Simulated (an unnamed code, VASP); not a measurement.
## Cross-check of CaSb2 between VASP and the unnamed code

One calculation is typed for both programs; each brings its own data sets and cutoff. How far apart do they land?

Program: the unnamed code. Level of theory: plane waves, with VASP 6.6.1 beside it; relaxation of cell and atoms at r2SCAN. Results are calculated unless marked as measured.

## (1) The starting structure

Symmetry: P2_1/m, No. 11, monoclinic system. Conventional cell: a = 4.697 Å, b = 4.271 Å, c = 9.001 Å, α = 90.00°, β = 103.03°, γ = 90.00°. Nearest to Ca lie 8 Sb at 3.28 to 3.46 Å. Nearest to Sb lie 4 Sb at 2.91 to 3.49 Å and 4 Ca at 3.30 to 3.46 Å. Sb has 2 Sb at 2.96 Å and 4 Ca at 3.28 Å nearest. Farther neighbours are not listed.

Coordinates:

```cif
data_structure
_symmetry_space_group_name_H-M 'P 1'
_symmetry_Int_Tables_number 1
_cell_length_a 4.6967
_cell_length_b 4.2708
_cell_length_c 9.0010
_cell_angle_alpha 90.000
_cell_angle_beta 103.029
_cell_angle_gamma 90.000
_cell_volume 175.90
loop_
_atom_site_label
_atom_site_type_symbol
_atom_site_fract_x
_atom_site_fract_y
_atom_site_fract_z
_atom_site_occupancy
Ca1 Ca 0.40929 0.25000 0.28778 1
Ca2 Ca 0.59071 0.75000 0.71222 1
Sb3 Sb 0.80039 0.25000 0.01947 1
Sb4 Sb 0.19961 0.75000 0.98053 1
Sb5 Sb 0.04999 0.25000 0.61697 1
Sb6 Sb 0.95001 0.75000 0.38303 1
```

## (2) VASP: relaxation of cell and atoms, r2SCAN

The relaxed volume is the usual yardstick between codes: its relative difference is about their pressure difference at one cell divided by the bulk modulus.

Lines of VASP's logs that name or quote its potential files are left out.

Input file INCAR:

```
SYSTEM = CaSb2
PREC = Accurate
ENCUT = 520
EDIFF = 1E-06
NELM = 100
ISMEAR = -1
SIGMA = 0.05
LREAL = .FALSE.
ALGO = Normal
METAGGA = R2SCAN
LASPH = .TRUE.
NBANDS = 26
LORBIT = 11
LWAVE = .FALSE.
LCHARG = .FALSE.
KPAR = 4
IBRION = 2
NSW = 60
ISIF = 3
EDIFFG = -0.01
```

Input file POSCAR:

```
CaSb2
1.0
    4.6967320623      0.0000000000      0.0000000000
    0.0000000000      4.2708039100      0.0000000000
   -2.0292980619      0.0000000000      8.7693030101
Ca Sb
2 4
Direct
    0.4092876500      0.2500000000      0.2877824600
    0.5907123500      0.7500000000      0.7122175400
    0.8003916700      0.2500000000      0.0194731400
    0.1996083300      0.7500000000      0.9805268600
    0.0499896000      0.2500000000      0.6169717100
    0.9500104000      0.7500000000      0.3830282900
```

Input file KPOINTS:

```
Automatic mesh
0
Gamma
6 6 3
0 0 0
```

Potentials, in the order of the species: Ca_sv and Sb (PBE family, release 64).

The run is started by

```sh
> mpirun -np 4 vasp_std
```

Numbers of over 12 decimals in the logs are rounded to 6 here.

What it wrote:

```text
[banner, memory and clock lines left out]
running    4 mpi-ranks, on    1 nodes
 distrk:  each k-point on    1 cores,    4 groups
 distr:  one band on    1 cores,    1 groups

 POSCAR found type information on POSCAR CaSb
 POSCAR found :  2 types and       6 ions
|                                                                             |
|               ----> ADVICE to this user running VASP <----                  |
|                                                                             |
|     You enforced a specific xc type in the INCAR file but a different       |
|     [... a line on the potential file left out ...]
|     I HOPE YOU KNOW WHAT YOU ARE DOING!                                     |
|                                                                             |

 LDA part: xc-table for (None), standard interpolation
 POSCAR, INCAR and KPOINTS ok, starting setup
 FFT: planning ... GRIDC
 FFT: planning ... GRID_SOFT
 FFT: planning ... GRID
 WAVECAR not read
 entering main loop
       N       E                     dE             d eps       ncg     rms          rms(c)
DAV:   1     0.211177234281E+03    0.21118E+03   -0.17506E+04  2080   0.137E+03
DAV:   2    -0.102348433140E+03   -0.31353E+03   -0.30979E+03  2302   0.345E+02
DAV:   3    -0.125405421058E+03   -0.23057E+02   -0.22772E+02  3414   0.763E+01
DAV:   4    -0.127180060846E+03   -0.17746E+01   -0.17607E+01  3440   0.174E+01
DAV:   5    -0.127269016022E+03   -0.88955E-01   -0.88924E-01  3136   0.325E+00    0.526E+00
DAV:   6    -0.121019355826E+03    0.62497E+01   -0.55599E+00  3260   0.121E+01    0.446E+00
DAV:   7    -0.121122448123E+03   -0.10309E+00   -0.42706E-01  3200   0.335E+00    0.265E+00
DAV:   8    -0.121150943281E+03   -0.28495E-01   -0.11264E-01  3144   0.234E+00    0.285E-01
DAV:   9    -0.121151456635E+03   -0.51335E-03   -0.55534E-03  2926   0.444E-01    0.962E-02
DAV:  10    -0.121151573087E+03   -0.11645E-03   -0.59770E-04  3500   0.124E-01    0.417E-02
DAV:  11    -0.121151611548E+03   -0.38461E-04   -0.97473E-05  3412   0.542E-02    0.213E-02
DAV:  12    -0.121151615903E+03   -0.43553E-05   -0.31083E-05  2712   0.389E-02    0.449E-03
DAV:  13    -0.121151617415E+03   -0.15121E-05   -0.14470E-06  2086   0.798E-03    0.253E-03
DAV:  14    -0.121151617975E+03   -0.55955E-06   -0.29347E-07  1482   0.396E-03
   1 F= -.12115162E+03 E0= -.12114779E+03  d E =-.121152E+03
[... from here on, the cycles between the ionic steps are left out ...]
   2 F= -.12115409E+03 E0= -.12115050E+03  d E =-.246949E-02
   3 F= -.12115635E+03 E0= -.12115303E+03  d E =-.472843E-02
   4 F= -.12115810E+03 E0= -.12115486E+03  d E =-.175011E-02
   5 F= -.12115960E+03 E0= -.12115659E+03  d E =-.325515E-02
   6 F= -.12116083E+03 E0= -.12115788E+03  d E =-.122514E-02
   7 F= -.12116095E+03 E0= -.12115801E+03  d E =-.134508E-02
   8 F= -.12116137E+03 E0= -.12115837E+03  d E =-.420846E-03
   9 F= -.12116168E+03 E0= -.12115854E+03  d E =-.733163E-03
  10 F= -.12116174E+03 E0= -.12115861E+03  d E =-.614716E-04
 trial-energy change:   -0.000061  1 .order   -0.000062   -0.000078   -0.000045
 step:   3.5406(harm=  3.5406)  dis= 0.00204  next Energy=  -121.161772 (dE=-0.924E-04)
 bond charge predicted
       N       E                     dE             d eps       ncg     rms          rms(c)
DAV:   1    -0.121161837200E+03   -0.95874E-04   -0.25097E-02  2084   0.108E+00    0.759E-02
DAV:   2    -0.121161808601E+03    0.28599E-04   -0.92726E-04  2654   0.222E-01    0.418E-02
DAV:   3    -0.121161774451E+03    0.34150E-04   -0.88193E-05  2766   0.698E-02    0.858E-03
DAV:   4    -0.121161774387E+03    0.64165E-07   -0.19457E-05  3518   0.213E-02    0.583E-03
DAV:   5    -0.121161773062E+03    0.13247E-05   -0.77129E-07  1674   0.649E-03    0.331E-03
DAV:   6    -0.121161771132E+03    0.19303E-05   -0.74168E-07  1552   0.581E-03    0.475E-04
DAV:   7    -0.121161770996E+03    0.13653E-06   -0.11767E-07  1182   0.276E-03
  11 F= -.12116177E+03 E0= -.12115865E+03  d E =-.912055E-04
 curvature:  -2.18 expect dE=-0.973E-04 dE for cont linesearch -0.227E-07
 trial: gam= 0.87485 g(F)=  0.190E-04 g(S)=  0.256E-04 ort =-0.817E-06 (trialstep = 0.133E+01)
 search vector abs. value=  0.924E-04
 reached required accuracy - stopping structural energy minimisation
```

Parts of OUTCAR (step 2):

```text
ion  position               nearest neighbor table
   1  0.409  0.250  0.288-   6 3.28   6 3.28   6 3.28   6 3.28   3 3.30   3 3.35   4 3.46   4 3.46

  LATTYP: Found a simple monoclinic cell.
 ALAT       =     4.6967320623
 B/A-ratio  =     0.9093139343
 C/A-ratio  =     1.9164474679
 COS(beta)  =    -0.2254515035

 Subroutine GETGRP returns: Found  4 space group operations
 (whereof  2 operations were pure point group operations)

The static configuration has the point symmetry S_2 .
 The point group associated with its full space group is C_2h.

 Found     40 irreducible k-points:

   k-points           NKPTS =     40   k-points in BZ     NKDIM =     40   number of bands    NBANDS=     26

   dimension x,y,z NGX =    36 NGY =   32 NGZ =   70
   dimension x,y,z NGXF=    72 NGYF=   64 NGZF=  140

   ENCUT  =  520.0 eV  38.22 Ry    6.18 a.u.   8.73  7.94 16.74*2*pi/ulx,y,z

   NELECT =      40.0000    total number of electrons

 k-points in reciprocal lattice and weights: Automatic mesh
   0.00000000  0.00000000  0.00000000       0.009
   0.16666667  0.00000000 -0.00000000       0.019
   0.33333333  0.00000000  0.00000000       0.019
   0.50000000  0.00000000  0.00000000       0.009
   0.00000000  0.16666667  0.00000000       0.019
   0.16666667  0.16666667 -0.00000000       0.037
   0.33333333  0.16666667  0.00000000       0.037
   0.50000000  0.16666667  0.00000000       0.019
   0.00000000  0.33333333  0.00000000       0.019
[...]
-0.33333333  0.50000000  0.33333333       0.019
  -0.16666667  0.50000000  0.33333333       0.019

 average (electrostatic) potential at core
       1 -48.0918       2 -48.0918       3 -91.5229       4 -91.5229       5 -91.6032
       6 -91.6032

 E-fermi :   6.2338

 k-point     1 :       0.0000    0.0000    0.0000
  band No.  band energies     occupation
    ...
     15       3.3706      2.00000
     16       3.5311      2.00000
     17       3.6252      2.00000
     18       3.8608      2.00000
     19       5.7473      1.99988
     20       6.5678      0.00251
     21       6.6836      0.00025
     22       7.4642      0.00000
     23       7.9043      0.00000
     24       7.9063      0.00000
    ...

 k-point     2 :       0.1667    0.0000   -0.0000
  band No.  band energies     occupation
    ...
     16       3.6567      2.00000
     17       3.7819      2.00000
     18       3.9662      2.00000
     19       5.4454      2.00000
     20       6.0668      1.93151
     21       6.8488      0.00001
     22       7.1091      0.00000
     23       8.1573      0.00000
     24       8.3950      0.00000
     25       8.9342      0.00000
    ...

 k-point     3 :       0.3333    0.0000    0.0000
  band No.  band energies     occupation
    ...
     16       3.8068      2.00000
     17       4.4300      2.00000
     18       4.4464      2.00000
     19       5.0311      2.00000
     20       6.1053      1.85774
     21       6.5293      0.00541
     22       6.9443      0.00000
     23       7.6066      0.00000
     24       7.7145      0.00000
     25       8.9414      0.00000
    ...

  Total        0.0046755     -0.0424373     -0.0344122      0.0000000      0.0000000      0.0092981
  in kB        0.0429133     -0.3895067     -0.3158490      0.0000000      0.0000000      0.0853417
  external PRESSURE =      -0.2208141 kB  Pullay stress =       0.0000000 kB

  energy-cutoff  :      520.00
  volume of cell :      174.56
      direct lattice vectors                 reciprocal lattice vectors
     4.678058892  0.000000000 -0.046574190     0.214273150  0.000000000  0.051153149
     0.000000000  4.236558862  0.000000000     0.000000000  0.236040625  0.000000000
    -2.107668304  0.000000000  8.828718020     0.001130356  0.000000000  0.113536576

 POSITION                                       TOTAL-FORCE (eV/Angst)
 -----------------------------------------------------------------------------------
      1.30397      1.05914      2.50869         0.006375      0.000000     -0.006770
      1.26642      3.17742      6.27346        -0.006375      0.000000      0.006770
      3.65061      1.05914      0.10375        -0.000172      0.000000      0.003935
     -1.08022      3.17742      8.67839         0.000172     -0.000000     -0.003935
     -1.07413      1.05914      5.43689        -0.003886      0.000000     -0.008923
      3.64452      3.17742      3.34525         0.003886      0.000000      0.008923
 -----------------------------------------------------------------------------------
    total drift:                                0.000000     -0.000000     -0.000000

  FREE ENERGIE OF THE ION-ELECTRON SYSTEM (eV)
  ---------------------------------------------------
  free  energy   TOTEN  =      -121.1617709955 eV

  energy  without entropy=     -121.1555290470  energy(sigma->0) =     -121.15865002

 reached required accuracy - stopping structural energy minimisation

 total charge
# of ion       s       p       d       tot
------------------------------------------
    1        2.025   5.841   0.248   8.114
    2        2.025   5.841   0.248   8.114
    3        1.164   1.221   0.028   2.414
    4        1.164   1.221   0.028   2.414
    5        1.156   1.270   0.026   2.453
    6        1.156   1.270   0.026   2.453
--------------------------------------------------
tot          8.691  16.665   0.605  25.960

[... 3 further parts left out ...]
```

CONTCAR:

```
CaSb2
   1.00000000000000
     4.6780588915530661    0.0000000000000000   -0.0465741900514571
     0.0000000000000000    4.2365588621159365    0.0000000000000000
    -2.1076683041277939    0.0000000000000000    8.8287180200933939
  Ca              Sb
     2     4
Direct
     0.4077338588761266    0.2500000000000000    0.2863016530375047
     0.5922661411238733    0.7500000000000000    0.7136983469624955
     0.7875350802667732    0.2500000000000000    0.0159060172970226
     0.2124649197332268    0.7500000000000000    0.9840939827029774
     0.0479566655287607    0.2500000000000000    0.6160717063204308
     0.9520433344712392    0.7500000000000000    0.3839282936795692
```

The run keeps the 4 symmetry operations of its start, so it cannot find a distortion of lower symmetry.

(Continued in part 2 of 2.)

[Lines on the potential files, build, host, timing and source positions are cut from VASP's logs without a mark.]

[Logs are printed without paths, hosts, clocks, repeated set-up lines and the standing remarks that a program may print on its own settings, such as how far it seeks lower states.]

[Hosts, paths, dates, database ids (printed as entryN), source tags and the programs' standing remarks are cut or masked in the printed files.]
